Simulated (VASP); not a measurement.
Write the native input for VASP 6.6.1 that does the following.

```
Task                : relaxation of the atoms
Functional          : PBE
Potentials or basis : VASP PAW PBE potentials, release 64 (Cd, In_d, Te)
Cutoff              : 450 eV
k mesh              : 2 × 2 × 2
Occupations         : gaussian, width 0.01 eV
Spin                : collinear spin, ferromagnetic start
Starting moments    : [0.0, 0.0, 0.0, 0.0, 0.0, 0.0, 0.0, 0.0, 0.0, 0.0, 0.0, 0.0, 0.0, 0.0, 0.0, 0.5, 0.0, 0.0, 0.0, 0.5, 0.0, 0.5, 0.0, 0.0, 0.0, 0.0, 0.0, 0.0, 0.0, 0.0, 0.5] μB
Monkhorst-Pack mesh : yes
```

The structure of Cd14InTe16 (a cell with a defect) lies in POSCAR:

```
Cd14InTe16
1.0
    6.6222820000      6.6222820000      6.6222820000
   -6.6222820000     -6.6222820000      6.6222820000
    6.6222820000     -6.6222820000     -6.6222820000
Cd In Te
14 1 16
Direct
    0.2500000000      0.0000000000      0.7500000000
    0.0000000000      0.5000000000      0.5000000000
    0.2500000000      0.2500000000      0.5000000000
    0.5000000000      0.0000000000      0.5000000000
    0.5000000000      0.7500000000      0.7500000000
    0.0000000000      0.0000000000      0.0000000000
    0.0000000000      0.7500000000      0.2500000000
    0.2500000000      0.5000000000      0.2500000000
    0.5000000000      0.2500000000      0.2500000000
    0.7500000000      0.0000000000      0.2500000000
    0.7500000000      0.7500000000      0.5000000000
    0.2500000000      0.7500000000      0.0000000000
    0.5000000000      0.5000000000      0.0000000000
    0.7500000000      0.2500000000      0.0000000000
    0.7500000000      0.5000000000      0.7500000000
    0.2477262100      0.2427359600      0.7495810600
    0.5000000000      0.0000000000      0.7500000000
    0.2500000000      0.5000000000      0.5000000000
    0.5000000000      0.2500000000      0.5000000000
    0.7536346100      0.0035973300      0.4983445300
    0.7500000000      0.7500000000      0.7500000000
    0.0022893500      0.5011382700      0.7524413900
    0.2500000000      0.0000000000      0.0000000000
    0.2500000000      0.7500000000      0.2500000000
    0.5000000000      0.5000000000      0.2500000000
    0.7500000000      0.2500000000      0.2500000000
    0.0000000000      0.0000000000      0.2500000000
    0.0000000000      0.7500000000      0.5000000000
    0.5000000000      0.7500000000      0.0000000000
    0.7500000000      0.5000000000      0.0000000000
    0.0005580200      0.2488692800      0.0023102600
```

The input as run:

INCAR

```
SYSTEM = Cd14InTe16
PREC = Normal ; ENCUT = 450
EDIFF = 1E-6 ; ISMEAR = 0
SIGMA = 0.01 ; LREAL = Auto
LASPH = .TRUE. ; NELM = 150
ALGO = Normal ; ISIF = 2
LWAVE = .FALSE. ; LCHARG = .FALSE.
ISPIN = 2 ; MAGMOM = 0 0 0 0 0 0 0 0 0 0 0 0 0 0 0 0.5 0 0 0 0.5 0 0.5 0 0 0 0 0 0 0 0 0.5
LORBIT = 11 ; GGA = PE
IBRION = 2 ; NSW = 70
EDIFFG = -0.025 ; AMIX = 0.2
BMIX = 1E-4 ; AMIX_MAG = 0.8
BMIX_MAG = 1E-4 ; ICORELEVEL = 1
NELECT = 278.0 ; ISYM = 0
LUSENCCL = .FALSE.
```

KPOINTS

```
Automatic mesh
0
Monkhorst
  2 2 2
  0 0 0
```

Potentials or basis: VASP PAW PBE potentials, release 64 (Cd, In_d, Te).

Launch:

```sh
$ cat potpaw_PBE.64/Cd/POTCAR potpaw_PBE.64/In_d/POTCAR potpaw_PBE.64/Te/POTCAR > POTCAR
$ mpirun -np 1 vasp_std > vasp.out
```

Results of the run:

```json
{"Energy gained by relaxing": "16.1 meV/atom", "Ionic steps": "46", "Largest force after relaxing": "0.020 eV/Å", "Net moment": "0.00 μB per cell", "Valence electrons inside the program's atomic spheres": "Cd 10.28, 10.27; In 11.32; Te 3.39, 3.40, 3.38"}
```

Wall time 2.3 h on 1 × NVIDIA H100 80GB with 1 thread of AMD EPYC 7R13 Processor (Zen 3) (shared host), peak memory 2 GiB.
